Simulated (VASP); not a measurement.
# CdS (Greenockite): exact exchange and RPA correlation, part 3 of 4

How do cheaper functionals compare with the RPA for CdS (Greenockite), and at what cost? The scan starts from a database cell, scaled to the smallest volume of the series. The cell is of the wurtzite type, one of the forms listed for this formula. Left out of this account: 1 further run (self-consistent run: the chain at volume ratio 1.02 didn't finish). The start is a cell from a database of measured crystal structures.

VASP 6.6.1, plane waves and PAW; the level of theory is named at each step.

So far. Step 7 (Orbitals for comparison: HSE06, volume ratio 0.92): The run ends at a pressure of 2.16 GPa, with forces up to 0.064 eV/Å. Step 8 (Comparison: HSE06, volume ratio 0.92): Its energy is -3.7821 eV an atom, on a zero of its own.

The database entry behind the starting cell differs from later determinations by our own check (about 0.35 % long), so it need not match the best structure at ambient conditions.

## 9. Orbitals, volume ratio 0.96

This step: LDA; plane waves and PAW (Cd_GW, S_GW) (VASP 6.6.1).

The same chain follows at a volume ratio of 0.96.

Contents of INCAR:

```
SYSTEM = CdS
PREC = Accurate
ENCUT = 350
EDIFF = 1E-08
NELM = 100
ISMEAR = 0
SIGMA = 0.05
LREAL = .FALSE.
ALGO = Normal
GGA = CA
NBANDS = 24
LORBIT = 11
LWAVE = .TRUE.
LCHARG = .FALSE.
KPAR = 4
```

Contents of POSCAR:

```
CdS
1.0
    4.0939120434      0.0000000000      0.0000000000
   -2.0469560217      3.5454318304      0.0000000000
    0.0000000000      0.0000000000      6.6459482979
Cd S
2 2
Direct
    0.6666666667      0.3333333333      0.5000000000
    0.3333333333      0.6666666667      0.0000000000
    0.6666666667      0.3333333333      0.8750000000
    0.3333333333      0.6666666667      0.3750000000
```

Contents of KPOINTS:

```
Automatic mesh
0
Gamma
4 4 2
0 0 0
```

The projector-augmented-wave data sets are Cd_GW and S_GW (LDA family, release 64).

The run is started by

```
$ mpirun -np 4 vasp_std
```

Output:

```text
[... set-up lines as in an earlier step ...]
 entering main loop
       N       E                     dE             d eps       ncg     rms          rms(c)
DAV:   1     0.200632569445E+03    0.20063E+03   -0.14312E+04   392   0.104E+03
DAV:   2    -0.264780745487E+01   -0.20328E+03   -0.19858E+03   552   0.346E+02
DAV:   3    -0.153562626970E+02   -0.12708E+02   -0.12646E+02   584   0.824E+01
DAV:   4    -0.159156588004E+02   -0.55940E+00   -0.55925E+00   648   0.170E+01
[...]
DAV:  14    -0.148646130967E+02   -0.10014E-06   -0.97349E-07   552   0.660E-03    0.893E-04
DAV:  15    -0.148646130614E+02    0.35343E-07   -0.12885E-07   568   0.328E-03    0.270E-04
DAV:  16    -0.148646130614E+02   -0.52296E-10   -0.12601E-08   408   0.887E-04
   1 F= -.14864613E+02 E0= -.14864613E+02  d E =-.938219E-11
 writing wavefunctions
```

Wall time 3.2 s (4 MPI ranks of Intel Xeon 6975P-C (Granite Rapids), shared host); peak memory 0.6 GiB.

From OUTCAR (step 9):

```text
  Total       -0.6837824     -0.6837824     -0.4224008      0.0000000      0.0000000      0.0000000
  in kB      -11.3570064    -11.3570064     -7.0156947      0.0000000      0.0000000      0.0000000
  external PRESSURE =      -9.9099025 kB  Pullay stress =       0.0000000 kB

 POSITION                                       TOTAL-FORCE (eV/Angst)
 -----------------------------------------------------------------------------------
      2.04696      1.18181      3.32297         0.000000      0.000000     -0.055074
     -0.00000      2.36362      0.00000        -0.000000     -0.000000     -0.055074
      2.04696      1.18181      5.81520        -0.000000     -0.000000      0.055074
     -0.00000      2.36362      2.49223         0.000000      0.000000      0.055074
 -----------------------------------------------------------------------------------
    total drift:                                0.000000      0.000000      0.000719

  FREE ENERGIE OF THE ION-ELECTRON SYSTEM (eV)
  ---------------------------------------------------
  free  energy   TOTEN  =       -14.8646130614 eV

  energy  without entropy=      -14.8646130614  energy(sigma->0) =      -14.86461306

[... 1 part as in an earlier step ...]

[... 2 further parts left out ...]
[key lines of the parts left out:]
E-fermi :   2.9448
```

The run ends at a pressure of -0.99 GPa, with forces up to 0.055 eV/Å.

## 10. Exact exchange, volume ratio 0.96

This step: Hartree-Fock energy on LDA orbitals; plane waves and PAW (Cd_GW, S_GW) (VASP 6.6.1).

Exact exchange at this point.

Contents of INCAR:

```
SYSTEM = CdS
PREC = Accurate
ENCUT = 350
ISMEAR = 0
SIGMA = 0.05
LREAL = .FALSE.
GGA = CA
NBANDS = 24
ALGO = Eigenval
NELM = 1
LHFCALC = .TRUE.
AEXX = 1
ALDAC = 0
AGGAC = 0
PRECFOCK = Normal
LWAVE = .FALSE.
LCHARG = .FALSE.
```

POSCAR is that of step 9.

KPOINTS is that of step 9.

The WAVECAR or CHGCAR of an earlier step is read.

The run is started by

```
$ mpirun -np 4 vasp_std
```

Output:

```text
[... set-up lines as in an earlier step ...]
 entering main loop
       N       E                     dE             d eps       ncg     rms          rms(c)
EIG:   1    -0.233400052674E+02   -0.23340E+02    0.00000E+00     0   0.000E+00
   1 F= -.23340005E+02 E0= -.23340005E+02  d E =-.938219E-11
```

It took 21 s on 4 MPI ranks; peak memory 0.51 GiB; 79 s of CPU time.

Parts of OUTCAR (step 10):

```text
 POSITION                                       TOTAL-FORCE (eV/Angst)
 -----------------------------------------------------------------------------------
      2.04696      1.18181      3.32297         0.000000     -0.000000     -0.070604
     -0.00000      2.36362      0.00000        -0.000000      0.000000     -0.070604
      2.04696      1.18181      5.81520         0.000000     -0.000000      0.070604
     -0.00000      2.36362      2.49223        -0.000000     -0.000000      0.070604
 -----------------------------------------------------------------------------------
    total drift:                                0.000000      0.000000     -0.024119

  FREE ENERGIE OF THE ION-ELECTRON SYSTEM (eV)
  ---------------------------------------------------
  free  energy   TOTEN  =       -23.3400052674 eV

  energy  without entropy=      -23.3400052674  energy(sigma->0) =      -23.34000527

[... 2 parts as in an earlier step ...]

[... 1 further part left out ...]
[key lines of the parts left out:]
E-fermi :   2.9448
```

The Hartree-Fock energy on these orbitals is -5.8350 eV an atom.

## 11. Empty bands, volume ratio 0.96

This step: LDA; plane waves and PAW (Cd_GW, S_GW) (VASP 6.6.1).

The empty bands are made again, for the run that follows.

Contents of INCAR:

```
SYSTEM = CdS
PREC = Accurate
ENCUT = 350
ISMEAR = 0
SIGMA = 0.05
LREAL = .FALSE.
GGA = CA
NBANDS = 1248
ALGO = Exact
NELM = 1
LWAVE = .TRUE.
LCHARG = .FALSE.
LOPTICS = .TRUE.
NEDOS = 1000
CSHIFT = 0.1
```

POSCAR is that of step 10.

KPOINTS is that of step 10.

The run is started by

```
$ mpirun -np 4 vasp_std
```

Output:

```text
[banner, memory and clock lines left out]
running    4 mpi-ranks, on    1 nodes
[...]
LDA part: xc-table for (Slater(with rela. corr.)+CA(PZ))
 , standard interpolation
 found WAVECAR, reading the header
  number of bands has changed, file:    24 present:  1248
  trying to continue reading WAVECAR, but it might fail
 POSCAR, INCAR and KPOINTS ok, starting setup
[...]
reading WAVECAR
 random initialization beyond band           24
 the WAVECAR file was read successfully
 initial charge from wavefunction
 entering main loop
       N       E                     dE             d eps       ncg     rms          rms(c)
DIA:   1    -0.148646130639E+02   -0.14865E+02    0.00000E+00     0   0.000E+00
   1 F= -.14864613E+02 E0= -.14864613E+02  d E =-.474508E-12
 writing wavefunctions
 optical routines
 imaginary and real dielectric function
 recalculating local potential from charge density
 direction            1
 direction            2
 direction            3
```

Run time: 17 s. Hardware: 4 MPI ranks; peak memory 1.2 GiB.

From OUTCAR (step 11):

```text
  Total       -0.6817593     -0.6817593     -0.4203492      0.0000000      0.0000000      0.0000000
  in kB      -11.3234047    -11.3234047     -6.9816206      0.0000000      0.0000000      0.0000000
  external PRESSURE =      -9.8761433 kB  Pullay stress =       0.0000000 kB

 POSITION                                       TOTAL-FORCE (eV/Angst)
 -----------------------------------------------------------------------------------
      2.04696      1.18181      3.32297         0.000000     -0.000000     -0.055048
     -0.00000      2.36362      0.00000        -0.000000      0.000000     -0.055048
      2.04696      1.18181      5.81520        -0.000000      0.000000      0.055048
     -0.00000      2.36362      2.49223         0.000000     -0.000000      0.055048
 -----------------------------------------------------------------------------------
    total drift:                                0.000000      0.000000      0.000825

  FREE ENERGIE OF THE ION-ELECTRON SYSTEM (eV)
  ---------------------------------------------------
  free  energy   TOTEN  =       -14.8646130639 eV

  energy  without entropy=      -14.8646130639  energy(sigma->0) =      -14.86461306

[... 1 part as in an earlier step ...]

[... 2 further parts left out ...]
[key lines of the parts left out:]
E-fermi :   2.9613
```

WAVECAR now holds 1248 bands for 36 electrons.

## 12. RPA correlation, volume ratio 0.96

This step: RPA correlation on LDA orbitals; plane waves and PAW (Cd_GW, S_GW) (VASP 6.6.1).

RPA correlation at this point.

Contents of INCAR:

```
SYSTEM = CdS
PREC = Accurate
ENCUT = 350
ISMEAR = 0
SIGMA = 0.05
LREAL = .FALSE.
GGA = CA
NBANDS = 1248
ALGO = ACFDT
ENCUTGW = 200
NOMEGA = 12
PRECFOCK = Fast
LWAVE = .FALSE.
LCHARG = .FALSE.
```

POSCAR is that of step 11.

KPOINTS is that of step 11.

The run is started by

```
$ mpirun -np 4 vasp_std
```

Output:

```text
[banner, memory and clock lines left out]
running    4 mpi-ranks, on    1 nodes
[...]
LDA part: xc-table for (Slater(with rela. corr.)+CA(PZ))
 , standard interpolation
 found WAVECAR, reading the header
 POSCAR, INCAR and KPOINTS ok, starting setup
[...]
reading WAVECAR
 the WAVECAR file was read successfully
 initial charge from wavefunction
 available memory per node:    102.43 GB, setting MAXMEM to    104886

 The Fermi energy was updated, please check that it is located mid-gap
 values below the HOMO (VB) or above the LUMO (CB) will cause erroneous energies
 E-fermi :   3.2352

 the WAVEDER file was read successfully
 set NWRITE>2 for more details about minimax calculation
 number of imaginary grid points requested:      12
 number of distinct grids requested:  1
 quadrature errors minimized for energies in [ 0.102E+01, 0.324E+03 ]
 bosonic grid (T=0, re) determined with error: 0.1085E-06
 bosonic grid (re): 0.1085E-06
       0.2445       0.7972       1.5635       2.7698       4.8022
[...]
NQ=   2    0.2500    0.0000    0.0000,
|.........|.........|.........|.........
 performed      17002000 updates of chi_q(r,r)
 total number of BLAS operations      51532.98 Gflops
NQ=   3    0.5000    0.0000    0.0000,
|.........|.........|.........|.........
 performed      25503000 updates of chi_q(r,r)
 total number of BLAS operations      76675.33 Gflops
NQ=   4    0.2500    0.2500    0.0000,
|.........|.........|.........|.........
 performed      34004000 updates of chi_q(r,r)
 total number of BLAS operations     104100.31 Gflops
NQ=   5    0.0000    0.0000    0.5000,
|.........|.........|.........|.........
 performed      42505000 updates of chi_q(r,r)
 total number of BLAS operations     131958.88 Gflops
NQ=   6    0.2500    0.0000    0.5000,
|.........|.........|.........|.........
 performed      51006000 updates of chi_q(r,r)
 total number of BLAS operations     157767.23 Gflops
NQ=   7    0.5000    0.0000    0.5000,
|.........|.........|.........|.........
 performed      59507000 updates of chi_q(r,r)
 total number of BLAS operations     183575.58 Gflops
NQ=   8    0.2500    0.2500    0.5000,
|.........|.........|.........|.........
 performed      68008000 updates of chi_q(r,r)
 total number of BLAS operations     209551.79 Gflops
 entering main loop
```

Elapsed: 23 min, on 4 MPI ranks; peak memory 2 GiB.

From OUTCAR (step 12):

```text
      cutoff energy     smooth cutoff   RPA   correlation   Hartree contr. to MP2
---------------------------------------------------------------------------------
            200.000           160.000      -45.7922571166      -70.2034739804
            190.476           152.381      -45.5470184498      -69.9196648869
            181.406           145.125      -45.2808895324      -69.6080903044
            172.768           138.214      -44.9886618839      -69.2618385794
            164.541           131.632      -44.6725332723      -68.8826748856
            156.705           125.364      -44.3308523177      -68.4675231286
            149.243           119.394      -43.9593243791      -68.0104694365
            142.136           113.709      -43.5596722892      -67.5128349406
  linear regression

[... 2 parts as in an earlier step ...]

[... 2 further parts left out ...]
[key lines of the parts left out:]
E-fermi :   3.2352
```

Extrapolated by the program to an infinite response cutoff, the correlation energy is -12.286 eV an atom, +37 meV against the point before. With exact exchange the total is -18.1207 eV an atom.

## 13. Comparison: r2SCAN, volume ratio 0.96

This step: r2SCAN; plane waves and PAW (Cd_GW, S_GW) (VASP 6.6.1).

The comparison at this point.

Contents of INCAR:

```
SYSTEM = CdS
PREC = Accurate
ENCUT = 350
EDIFF = 1E-06
NELM = 100
ISMEAR = 0
SIGMA = 0.05
LREAL = .FALSE.
ALGO = Normal
METAGGA = R2SCAN
LASPH = .TRUE.
NBANDS = 24
LWAVE = .FALSE.
LCHARG = .FALSE.
KPAR = 4
```

POSCAR is that of step 12.

KPOINTS is that of step 12.

The run is started by

```
$ mpirun -np 4 vasp_std
```

Output:

```text
[banner, memory and clock lines left out]
running    4 mpi-ranks, on    1 nodes
[...]
[... a notice as in an earlier step ...]

 LDA part: xc-table for (None), standard interpolation
 POSCAR, INCAR and KPOINTS ok, starting setup
[...]
entering main loop
       N       E                     dE             d eps       ncg     rms          rms(c)
DAV:   1    -0.589541654990E+03   -0.58954E+03   -0.14587E+04   384   0.106E+03
DAV:   2    -0.800969724280E+03   -0.21143E+03   -0.20685E+03   560   0.357E+02
DAV:   3    -0.813709467429E+03   -0.12740E+02   -0.12686E+02   592   0.832E+01
DAV:   4    -0.814223908795E+03   -0.51444E+00   -0.51432E+00   672   0.164E+01
[...]
DAV:  12    -0.805239445358E+03   -0.45531E-04   -0.16174E-04   632   0.107E-01    0.468E-02
DAV:  13    -0.805239436576E+03    0.87825E-05   -0.75145E-05   520   0.773E-02    0.172E-03
DAV:  14    -0.805239437368E+03   -0.79234E-06   -0.33057E-06   552   0.168E-02
   1 F= -.80523944E+03 E0= -.80523944E+03  d E =-.533975E-11
```

Wall time 21 s (4 MPI ranks); peak memory 0.68 GiB; 57 s of CPU time.

From OUTCAR (step 13):

```text
  Total        1.6592978      1.6592978      1.9663120      0.0000000     -0.0000000      0.0000000
  in kB       27.5594358     27.5594358     32.6586631      0.0000000     -0.0000000      0.0000000
  external PRESSURE =      29.2591782 kB  Pullay stress =       0.0000000 kB

 POSITION                                       TOTAL-FORCE (eV/Angst)
 -----------------------------------------------------------------------------------
      2.04696      1.18181      3.32297        -0.000000     -0.000000     -0.065301
     -0.00000      2.36362      0.00000         0.000000      0.000000     -0.065301
      2.04696      1.18181      5.81520        -0.000000      0.000000      0.065301
     -0.00000      2.36362      2.49223        -0.000000     -0.000000      0.065301
 -----------------------------------------------------------------------------------
    total drift:                               -0.000000     -0.000000      0.011040

  FREE ENERGIE OF THE ION-ELECTRON SYSTEM (eV)
  ---------------------------------------------------
  free  energy   TOTEN  =      -805.2394373679 eV

  energy  without entropy=     -805.2394373679  energy(sigma->0) =     -805.23943737

[... 2 parts as in an earlier step ...]

[... 1 further part left out ...]
[key lines of the parts left out:]
E-fermi :   2.9346
```

Its energy is -201.3099 eV an atom, on a zero of its own.

## 14. Orbitals for comparison: HSE06, volume ratio 0.96

This step: LDA; plane waves and PAW (Cd_GW, S_GW) (VASP 6.6.1).

Starting orbitals, as before.

Contents of INCAR:

```
SYSTEM = CdS
PREC = Accurate
ENCUT = 350
EDIFF = 1E-05
NELM = 100
ISMEAR = 0
SIGMA = 0.05
LREAL = .FALSE.
ALGO = Normal
GGA = CA
NBANDS = 24
LORBIT = 11
LWAVE = .TRUE.
LCHARG = .FALSE.
KPAR = 4
```

POSCAR is that of step 13.

KPOINTS is that of step 13.

The run is started by

```
$ mpirun -np 4 vasp_std
```

Output:

```text
[... set-up lines as in an earlier step ...]
 entering main loop
       N       E                     dE             d eps       ncg     rms          rms(c)
[... 11 cycles as in an earlier step ...]
DAV:  12    -0.148646138274E+02   -0.60931E-06   -0.14108E-05   384   0.392E-02
   1 F= -.14864614E+02 E0= -.14864614E+02  d E =-.144124E-11
 writing wavefunctions
```

Elapsed: 4 s, on 4 MPI ranks; peak memory 0.6 GiB; 9.7 s of CPU time.

Parts of OUTCAR (step 14):

```text
  Total       -0.6523580     -0.6523580     -0.3909509      0.0000000      0.0000000      0.0000000
  in kB      -10.8350769    -10.8350769     -6.4933404      0.0000000      0.0000000      0.0000000
  external PRESSURE =      -9.3878314 kB  Pullay stress =       0.0000000 kB

 POSITION                                       TOTAL-FORCE (eV/Angst)
 -----------------------------------------------------------------------------------
      2.04696      1.18181      3.32297         0.000000     -0.000000     -0.055431
     -0.00000      2.36362      0.00000        -0.000000      0.000000     -0.055431
      2.04696      1.18181      5.81520        -0.000000      0.000000      0.055431
     -0.00000      2.36362      2.49223         0.000000     -0.000000      0.055431
 -----------------------------------------------------------------------------------
    total drift:                                0.000000      0.000000     -0.000698

  FREE ENERGIE OF THE ION-ELECTRON SYSTEM (eV)
  ---------------------------------------------------
  free  energy   TOTEN  =       -14.8646138274 eV

  energy  without entropy=      -14.8646138273  energy(sigma->0) =      -14.86461383

[... 2 parts as in an earlier step ...]

[... 1 further part left out ...]
[key lines of the parts left out:]
E-fermi :   2.9560
```

The run ends at a pressure of -0.94 GPa, with forces up to 0.055 eV/Å.

## 15. Comparison: HSE06, volume ratio 0.96

This step: HSE06; plane waves and PAW (Cd_GW, S_GW) (VASP 6.6.1).

The comparison at this point.

Contents of INCAR:

```
SYSTEM = CdS
PREC = Accurate
ENCUT = 350
EDIFF = 1E-06
NELM = 100
ISMEAR = 0
SIGMA = 0.05
LREAL = .FALSE.
ALGO = Normal
LHFCALC = .TRUE.
AEXX = 0.25
GGA = PE
HFSCREEN = 0.2
LASPH = .TRUE.
NBANDS = 24
PRECFOCK = Fast
LWAVE = .FALSE.
LCHARG = .FALSE.
KPAR = 4
```

POSCAR is that of step 14.

KPOINTS is that of step 14.

The WAVECAR or CHGCAR of an earlier step is read.

The run is started by

```
$ mpirun -np 4 vasp_std
```

Output:

```text
[... set-up lines as in an earlier step ...]
 entering main loop
       N       E                     dE             d eps       ncg     rms          rms(c)
DAV:   1    -0.152885521674E+02   -0.15289E+02   -0.22238E+00   472   0.141E+01    0.371E+00
DAV:   2    -0.152776628585E+02    0.10889E-01   -0.21733E-01   656   0.500E+00    0.118E+00
DAV:   3    -0.152646653508E+02    0.12998E-01   -0.34516E-02   528   0.181E+00    0.398E-01
DAV:   4    -0.152631931582E+02    0.14722E-02   -0.65690E-03   616   0.610E-01    0.214E-01
[...]
DAV:   8    -0.152628695353E+02    0.12105E-04   -0.11088E-05   560   0.211E-02    0.351E-02
DAV:   9    -0.152628667195E+02    0.28158E-05   -0.34706E-06   520   0.126E-02    0.218E-02
DAV:  10    -0.152628662675E+02    0.45199E-06   -0.12574E-06   368   0.872E-03
   1 F= -.15262866E+02 E0= -.15262866E+02  d E =-.160808E-11
```

Elapsed: 81 s, on 4 MPI ranks; peak memory 1.1 GiB; 3.9 min of CPU time.

OUTCAR, selected parts (step 15):

```text
 POSITION                                       TOTAL-FORCE (eV/Angst)
 -----------------------------------------------------------------------------------
      2.04696      1.18181      3.32297         0.000000     -0.000000     -0.069500
     -0.00000      2.36362      0.00000         0.000000      0.000000     -0.069500
      2.04696      1.18181      5.81520         0.000000     -0.000000      0.069500
     -0.00000      2.36362      2.49223        -0.000000      0.000000      0.069500
 -----------------------------------------------------------------------------------
    total drift:                                0.000023      0.000012      0.000259

  FREE ENERGIE OF THE ION-ELECTRON SYSTEM (eV)
  ---------------------------------------------------
  free  energy   TOTEN  =       -15.2628662675 eV

  energy  without entropy=      -15.2628662675  energy(sigma->0) =      -15.26286627

[... 2 parts as in an earlier step ...]

[... 1 further part left out ...]
[key lines of the parts left out:]
E-fermi :   2.5338
```

Its energy is -3.8157 eV an atom, on a zero of its own.

[end of part 3 of 4]

[Lines on the potential files, build, host, timing and source positions are cut from VASP's logs without a mark.]

[Logs are printed without paths, hosts, clocks, repeated set-up lines and the standing remarks that a program may print on its own settings, such as how far it seeks lower states.]

[Hosts, paths, dates, database ids (printed as entryN), source tags and the programs' standing remarks are cut or masked in the printed files.]

[Pressures printed for these runs are not shown converged in the cutoff: they can be off by several GPa and have the wrong sign.]
